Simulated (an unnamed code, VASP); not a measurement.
# Cross-check of TaSe2 between VASP and the unnamed code

Aim: how closely do two programs agree when they are given the same cell, functional and k mesh? The cell is taken from a series of runs on this material, whose earlier steps may have relaxed or scaled it; both programs get it as it stands.

Method: plane waves, with VASP 6.6.1 beside it; single point at PBEsol, in the unnamed code.

**1. The structure**

It takes space group P-3m1 (No. 164, trigonal). Conventional cell: a = 3.510 Å, b = 3.510 Å, c = 6.600 Å, α = 90.00°, β = 90.00°, γ = 120.00°. Nearest to Ta lie 6 Se at 2.60 Å. Nearest to Se lie 3 Ta at 2.60 Å. Farther neighbours and most contacts between anions are not listed.

Structure file:

```
Ta Se
1.0
     3.50985    0.00000    0.00000
    -1.75492    3.03962    0.00000
     0.00000    0.00000    6.59960
Ta Se
1 2
Direct
  0.00000 0.00000 0.00000
  0.33333 0.66667 0.24661
  0.66667 0.33333 0.75339
```

**2. VASP: single point, PBEsol**

A single point gives forces, pressure and levels at one fixed geometry, so differences don't come from the geometry; what else differs is listed under the comparison.

Lines of VASP's logs that name or quote its potential files are left out.

Contents of INCAR:

```
SYSTEM = TaSe2
PREC = Accurate
ENCUT = 400
EDIFF = 1E-06
NELM = 100
ISMEAR = 0
SIGMA = 0.05
LREAL = .FALSE.
ALGO = Normal
GGA = PS
NBANDS = 17
LASPH = .TRUE.
LORBIT = 11
LWAVE = .FALSE.
LCHARG = .FALSE.
KPAR = 2
ISIF = 2
```

Contents of POSCAR:

```
TaSe2
1.0
    3.5098476785      0.0000000000      0.0000000000
   -1.7549238393      3.0396172530      0.0000000000
    0.0000000000      0.0000000000      6.5995988500
Ta Se
1 2
Direct
    0.0000000000      0.0000000000      0.0000000000
    0.3333333333      0.6666666667      0.2466072700
    0.6666666667      0.3333333333      0.7533927300
```

Contents of KPOINTS:

```
Automatic mesh
0
Gamma
8 8 4
0 0 0
```

The projector-augmented-wave data sets are Ta_pv and Se (PBE family, release 64).

Started as:

```console
$ mpirun -np 2 vasp_std
```

Numbers of over 12 decimals in the logs are rounded to 6 here.

The log of the run:

```text
[banner, memory and clock lines left out]
running    2 mpi-ranks, on    1 nodes
 distrk:  each k-point on    1 cores,    2 groups
 distr:  one band on    1 cores,    1 groups

 POSCAR found type information on POSCAR TaSe
 POSCAR found :  2 types and       3 ions
|                                                                             |
|               ----> ADVICE to this user running VASP <----                  |
|                                                                             |
|     You enforced a specific xc type in the INCAR file but a different       |
|     [... a line on the potential file left out ...]
|     I HOPE YOU KNOW WHAT YOU ARE DOING!                                     |
|                                                                             |

 LDA part: xc-table for (Slater+PW92), standard interpolation
 POSCAR, INCAR and KPOINTS ok, starting setup
 FFT: planning ... GRIDC
 FFT: planning ... GRID_SOFT
 FFT: planning ... GRID
 WAVECAR not read
 entering main loop
       N       E                     dE             d eps       ncg     rms          rms(c)
DAV:   1     0.120138380192E+03    0.12014E+03   -0.98478E+03  1230   0.964E+02
DAV:   2    -0.186986040172E+02   -0.13884E+03   -0.13639E+03  1562   0.251E+02
DAV:   3    -0.237988887324E+02   -0.51003E+01   -0.50490E+01  1511   0.471E+01
DAV:   4    -0.238503317933E+02   -0.51443E-01   -0.51383E-01  1574   0.481E+00
DAV:   5    -0.238508137808E+02   -0.48199E-03   -0.48172E-03  1548   0.460E-01    0.149E+01
DAV:   6    -0.227707933432E+02    0.10800E+01   -0.55531E+00  1358   0.136E+01    0.674E+00
DAV:   7    -0.226461063818E+02    0.12469E+00   -0.85840E-01  1323   0.465E+00    0.349E+00
DAV:   8    -0.226137746366E+02    0.32332E-01   -0.16541E-01  1522   0.258E+00    0.378E-01
DAV:   9    -0.226127970910E+02    0.97755E-03   -0.64341E-03  1449   0.614E-01    0.171E-01
DAV:  10    -0.226128383190E+02   -0.41228E-04   -0.89206E-04  1528   0.190E-01    0.601E-02
DAV:  11    -0.226128551521E+02   -0.16833E-04   -0.89704E-05  1386   0.527E-02    0.303E-02
DAV:  12    -0.226128729500E+02   -0.17798E-04   -0.18307E-05  1430   0.292E-02    0.680E-03
DAV:  13    -0.226128729861E+02   -0.36100E-07   -0.37761E-06  1492   0.133E-02
   1 F= -.22612873E+02 E0= -.22610252E+02  d E =-.524204E-02
```

Hardware: 2 MPI ranks of Intel Xeon 6975P-C (Granite Rapids), shared host.

Parts of OUTCAR (step 2):

```text
ion  position               nearest neighbor table
   1  0.000  0.000  0.000-   2 2.60   3 2.60   3 2.60   2 2.60   3 2.60   2 2.60
   2  0.333  0.667  0.247-   1 2.60   1 2.60   1 2.60
   3  0.667  0.333  0.753-   1 2.60   1 2.60   1 2.60

  LATTYP: Found a hexagonal cell.
 ALAT       =     3.5098476785
 C/A-ratio  =     1.8803091913

 Subroutine GETGRP returns: Found 12 space group operations
 (whereof 12 operations were pure point group operations)

The static configuration has the point symmetry D_3d.

 Found     35 irreducible k-points:

   k-points           NKPTS =     35   k-points in BZ     NKDIM =     35   number of bands    NBANDS=     17

   dimension x,y,z NGX =    24 NGY =   24 NGZ =   48
   dimension x,y,z NGXF=    48 NGYF=   48 NGZF=   96

   ENCUT  =  400.0 eV  29.40 Ry    5.42 a.u.   5.72  5.72 10.76*2*pi/ulx,y,z

   NELECT =      23.0000    total number of electrons

 k-points in reciprocal lattice and weights: Automatic mesh
   0.00000000  0.00000000  0.00000000       0.004
   0.12500000  0.00000000  0.00000000       0.023
   0.25000000  0.00000000  0.00000000       0.023
   0.37500000  0.00000000  0.00000000       0.023
   0.50000000  0.00000000  0.00000000       0.012
   0.12500000  0.12500000  0.00000000       0.023
   0.25000000  0.12500000  0.00000000       0.047
   0.37500000  0.12500000  0.00000000       0.047
   0.25000000  0.25000000  0.00000000       0.023
[...]
0.25000000  0.25000000  0.50000000       0.023
   0.37500000  0.25000000  0.50000000       0.023

 average (electrostatic) potential at core
       1 -39.4768       2 -54.3685       3 -54.3685

 E-fermi :   3.9884

 k-point     1 :       0.0000    0.0000    0.0000
  band No.  band energies     occupation
    ...
      8       0.7284      2.00000
      9       2.6695      2.00000
     10       3.8515      1.99989
     11       3.8515      1.99989
     12       3.8837      1.99696
     13       4.0865      0.00553
     14       4.0865      0.00553
     15       7.8451      0.00000
     16       7.8451      0.00000
     17       8.0768      0.00000

 k-point     2 :       0.1250    0.0000    0.0000
  band No.  band energies     occupation
    ...
      8       0.8197      2.00000
      9       2.1515      2.00000
     10       2.8436      2.00000
     11       2.9827      2.00000
     12       3.8386      1.99998
     13       4.6521      0.00000
     14       4.9267      0.00000
     15       7.3003      0.00000
     16       7.8021      0.00000
     17       9.1401      0.00000

 k-point     3 :       0.2500    0.0000    0.0000
  band No.  band energies     occupation
    ...
      8       0.1429      2.00000
      9       0.9110      2.00000
     10       2.3540      2.00000
     11       2.3795      2.00000
     12       3.4548      2.00000
     13       5.2102      0.00000
     14       5.4835      0.00000
     15       7.6727      0.00000
     16       7.9998      0.00000
     17      10.2755      0.00000

  Total       -1.4640649     -1.4640649     -0.3039928      0.0000000      0.0000000      0.0000000
  in kB      -33.3154889    -33.3154889     -6.9174998      0.0000000      0.0000000      0.0000000
  external PRESSURE =     -24.5161592 kB  Pullay stress =       0.0000000 kB

  energy-cutoff  :      400.00
  volume of cell :       70.41
      direct lattice vectors                 reciprocal lattice vectors
     3.509847678  0.000000000  0.000000000     0.284912649  0.164494395  0.000000000
    -1.754923839  3.039617253  0.000000000     0.000000000  0.328988789  0.000000000
     0.000000000  0.000000000  6.599598850     0.000000000  0.000000000  0.151524361

 POSITION                                       TOTAL-FORCE (eV/Angst)
 -----------------------------------------------------------------------------------
      0.00000      0.00000      0.00000         0.000000      0.000000      0.000000
     -0.00000      2.02641      1.62751        -0.000000      0.000000      0.085634
      1.75492      1.01321      4.97209         0.000000     -0.000000     -0.085634
 -----------------------------------------------------------------------------------
    total drift:                                0.000000      0.000000      0.000000

  FREE ENERGIE OF THE ION-ELECTRON SYSTEM (eV)
  ---------------------------------------------------
  free  energy   TOTEN  =       -22.6128729861 eV

  energy  without entropy=      -22.6076309502  energy(sigma->0) =      -22.61025197

 total charge
# of ion       s       p       d       tot
------------------------------------------
    1        0.297   6.178   2.267   8.741
    2        1.471   2.352   0.054   3.878
    3        1.471   2.352   0.054   3.878
--------------------------------------------------
tot          3.239  10.883   2.375  16.497

[... 3 further parts left out ...]
```

The run ends at a pressure of -2.45 GPa, with forces up to 0.086 eV/Å.

**3. The unnamed code: single point, PBEsol**

The unnamed code runs on its default PAW (the set named soft_2) files.

The same cell, functional, mesh and smearing now go to the unnamed code, which takes its cutoff from its data sets.

Contents of input.yaml:

```yaml
crystal:
  lattice:
    - [3.5098476785, 0.0, 0.0]
    - [-1.7549238393, 3.039617253, 0.0]
    - [0.0, 0.0, 6.59959885]
  atoms:
    - { symbol: Ta, position: [0.0, 0.0, 0.0] }
    - { symbol: Se, position: [0.3333333333, 0.6666666667, 0.24660727] }
    - { symbol: Se, position: [0.6666666667, 0.3333333333, 0.75339273] }
hamiltonian:
  xc: pbesol
  pseudopotentials: { kind: paw }
kpoints:
  mp_grid: { grid: [8, 8, 4] }
scf:
  occupations: { method: gaussian, width: 0.05 }
  n_extra_bands: 4
output:
  forces: true
  stress: true
  eigenvalues: true
```

Started as:

```console
$ dft run input.yaml --threads 2 --pin off --max-ram 4608MiB --backend cpu --events-out ev --progress --plain --runs-dir out
```

The log of the run:

```text
scf.n_extra_bands = 4 over 23 filled bands (N_el = 45.0): the run solves 27 bands
Engine: dft, aarch64-unknown-linux-gnu
Pseudopotentials: kind: paw
Pseudopotential: Ta, paw, valence charge 13, recommended cutoff 420 eV (normal), Ta.paw
Pseudopotential: Se, paw, valence charge 16, recommended cutoff 420 eV (normal), Se.paw
Functional definition: PBEsol
  exchange = pbesol_x
  correlation = pbesol_c
Crystal: 3 atoms, lattice volume = 70.408 Å³
Basis set: ecut = 420 eV, 1349 PW (Γ), exchange–correlation on 48×48×90 points (8 copies of the dense FFT grid, shifted against one another)
Bands: 27, of which v1, the nominal top of the filled ones, is band 23 counted from 1 (22 counted from 0)
Symmetry: 12 space group operations
Space group: P-3m1 (ITA 164), of the structure as read, at distance tolerance 4.1e-5 Å
k-points: 35 of 256
Non-local potential: Ta, projectors of the file, l = 0: 3, l = 1: 2, l = 2: 2, l = 3: 1
Non-local potential: Se, projectors of the file, l = 0: 2, l = 1: 2, l = 2: 3, l = 3: 1
PAW form: soft (Blöchl's): semilocal exchange-correlation on the pseudo side does not see the compensation charge
PAW frozen core: Ta, regenerated for the run's functional, and the local potential with it (the file was generated under x = pbe(κ = 0.804, μ = 0.219515), c = pbe(β = 0.066725))
PAW frozen core: Se, regenerated for the run's functional, and the local potential with it (the file was generated under x = pbe(κ = 0.804, μ = 0.219515), c = pbe(β = 0.066725))
PAW one-centre angular grid: Ta, 590 points (default); XC on 64 Gauss nodes
PAW one-centre angular grid: Se, 590 points (default); XC on 64 Gauss nodes
Initial density: superposition of atomic densities (neutral atoms: chi_scale 0, normalization atom), corrected by the library's trained network
Initial wavefunctions: pseudopotential atomic-orbital guess
Functional: x = pbesol(κ = 0.804, μ = 0.123457), c = pbesol(β = 0.046)
SCF iter   1: F=—  HF=-20657.289837 eV  |F-HF|=—  |Δ(HF+E_count)|=         —  Δρ=3.05e-3  dr2=7.59e-3  ethr=1.77e-3  ⟨swp⟩=5.7  Hψ=3904  notcnv=0
preconditioner: auto → LDOS  [metal: Δε(μ)=0.033 eV  Ē_g=8.200 eV  σ=0.050 eV  W_gap=0.36  n_scr=22 (ndim 8)  ℏωp=18.2 eV  f_vac=0.097  D(μ)=4.23/eV (n_scr^D=36)  β→1.0]
SCF iter   2: F=—  HF=-20657.289361 eV  |F-HF|=—  |Δ(HF+E_count)|=   4.76e-4  Δρ=9.97e-4  dr2=7.98e-4  ethr=1.69e-5  ⟨swp⟩=2.0  Hψ=2115  notcnv=0  defer=5
SCF iter   3: F=—  HF=-20657.289000 eV  |F-HF|=—  |Δ(HF+E_count)|=   3.61e-4  Δρ=6.16e-4  dr2=6.46e-4  ethr=1.77e-6  ⟨swp⟩=2.0  Hψ=1694  notcnv=0  defer=5
SCF iter   4: F=—  HF=-20657.288846 eV  |F-HF|=—  |Δ(HF+E_count)|=   1.54e-4  Δρ=3.46e-4  dr2=1.41e-4  ethr=1.44e-6  ⟨swp⟩=2.3  Hψ=1705  notcnv=0  defer=5
SCF iter   5: F=—  HF=-20657.288819 eV  |F-HF|=—  |Δ(HF+E_count)|=   2.65e-5  Δρ=1.15e-4  dr2=1.89e-5  ethr=3.13e-7  ⟨swp⟩=2.6  Hψ=1522  notcnv=0  defer=5
SCF iter   6: F=—  HF=-20657.288818 eV  |F-HF|=—  |Δ(HF+E_count)|=   1.42e-6  Δρ=2.68e-5  dr2=1.35e-6  ethr=4.20e-8  ⟨swp⟩=2.3  Hψ=1193  notcnv=0  defer=5
SCF iter   7: F=-20657.288818 eV  HF=-20657.288818 eV  |F-HF|=1.69e-8  |Δ(HF+E_count)|=   1.48e-7  Δρ=7.49e-6  dr2=2.54e-8  ethr=2.22e-10  ⟨swp⟩=4.3  Hψ=3906  notcnv=0
SCF 1 converged in 7 iterations: F = -20657.288818 eV  dr2 = 2.54e-8
  greatest PAW one-centre occupation: 1.000 electrons in one spin orbital (limit 2), on the Se atom at site 2 (counted from 0), in its partial waves of l = 2
SCF converged after 7 iterations
Free energy (F): -20657.288818 eV
Harris-Foulkes:  -20657.288818 eV  (|F-HF|=1.69e-8)
Internal energy: -20657.283600 eV  (E = F + TS)
E sigma→0 (E₀):  -20657.286209 eV
Entropy (-TS):   -0.005217 eV (-1.739 meV/atom)
Fermi energy:    10.608261 eV
--- Per-component energies (eV) ---
  E_band       = -926.258580
  E_kinetic    = 602.219833
  E_local      = -6005.650857  (includes V_loc(G=0)·N_el)
  E_nonlocal   = -1168.541882
  E_hartree    = 2862.491053
  E_xc         = -423.544968
  E_vxc        = -399.846123  (∫ρ·V_xc dr)
  E_paw        = -12007.999327  (= ΣΔE_a)
  E_vpaw       = 320.585845  (= ΣTr[D̂ρ^β])
  E_aug_tail   = -0.001011  (compensation charges beyond the density's cutoff)
  E_ewald      = -4518.486989
  E_core_change = 2.230547  (= ΣΔE_core)
  E_smearing   = -0.005217  (= −TS)
  E_closure    = 0.000000  (closes the sum)
  Σ components = -20657.288818   (vs F -20657.288818, Δ=0.00e0)
--- Forces (eV/Å), atoms counted from 1 ---
  atom   1  Ta     0.00000000    -0.00000000     0.00000000
  atom   2  Se     0.00000000     0.00000000     0.04697730
  atom   3  Se     0.00000000    -0.00000000    -0.04697730
  max |Σ_I F_I| component: 6.94e-18 eV/Å
--- Stress (GPa, compression-positive) ---
       -3.517685      -0.000000       0.000000
        0.000000      -3.517685       0.000000
        0.000000       0.000000      -0.927058
  P = ⅓ Tr σ = -2.6541 GPa (-26.541 kbar)
--- Band table (eV; the first three rows and the last of 35) ---
  k-point 0: bands = [... 19 lower, 9.2816, 10.4620, 10.4620, 10.5044, 10.7118, 10.7118, 14.4615, 14.4615]
  k-point 1: bands = [... 19 lower, 8.2531, 10.4154, 10.4154, 10.7068, 10.7068, 11.0299, 14.5730, 14.5730]
  k-point 2: bands = [... 19 lower, 7.3852, 10.3701, 10.3701, 10.7018, 10.7018, 11.2606, 14.6875, 14.6875]
  k-point 34: bands = [... 19 lower, 7.0131, 7.2194, 7.7031, 11.1245, 12.1450, 12.2576, 14.4141, 15.5596]
```

Run time: 3.4 s. Hardware: 2 threads of Arm Neoverse N1, shared host; peak memory 0.36 GiB.

The run ends at a pressure of -2.65 GPa, with forces up to 0.047 eV/Å.

**4. Side by side**

Known differences besides the PAW data sets themselves: the data sets hold 45 valence electrons in the unnamed code (default PAW (the set named soft_2) files) and 23 in VASP; the cutoff is 420 eV in the unnamed code and 400 eV in VASP; the unnamed code makes its cores anew for this functional, VASP keeps those of its PBE data sets. Total energies have different zeros and are not compared.

Both answers:

| quantity | unnamed code | VASP | difference |
| --- | --- | --- | --- |
| pressure (GPa) | -2.65 | -2.45 | -0.20 |

Forces (eV/Å; atoms numbered as in POSCAR):

| atom | unnamed code x, y, z | VASP x, y, z |
| --- | --- | --- |
| Ta1 | 0.000, 0.000, 0.000 | 0.000, 0.000, 0.000 |
| Se2 | 0.000, 0.000, 0.047 | 0.000, 0.000, 0.086 |
| Se3 | 0.000, 0.000, -0.047 | 0.000, 0.000, -0.086 |

The forces differ by 18 meV/Å r.m.s., which is 45.1 % of the r.m.s. force of 0.04 eV/Å (both taken over all components).

**5. What moves the difference**

The difference is large enough to ask for its cause, so further runs change the set-up of one program at a time, as the table lists.

| run | r.m.s. force difference (meV/Å) |
| --- | --- |
| as above | 18 |
| VASP with the data sets Ta_sv_GW and Se_GW and a cutoff of 520 eV | 10 |

**6. Outcome**

| Quantity | Value |
| --- | --- |
| r.m.s. force difference (single point, PBEsol) | 18 meV/Å |

**Reading.** The r.m.s. force difference is 18 meV/Å (single point, PBEsol), beyond the 12 meV/Å picked in this series as the mark of a large difference. For single point, PBEsol: VASP with the data sets Ta_sv_GW and Se_GW and a cutoff of 520 eV cuts the r.m.s. force difference from 18 to 10 meV/Å; whether that points to the cause isn't shown. How closely two codes agree says nothing of how well the functional describes the real material.

[Lines on the potential files, build, host, timing and source positions are cut from VASP's logs without a mark.]

[Logs are printed without paths, hosts, clocks, repeated set-up lines and the standing remarks that a program may print on its own settings, such as how far it seeks lower states.]

[Hosts, paths, dates, database ids (printed as entryN), source tags and the programs' standing remarks are cut or masked in the printed files.]
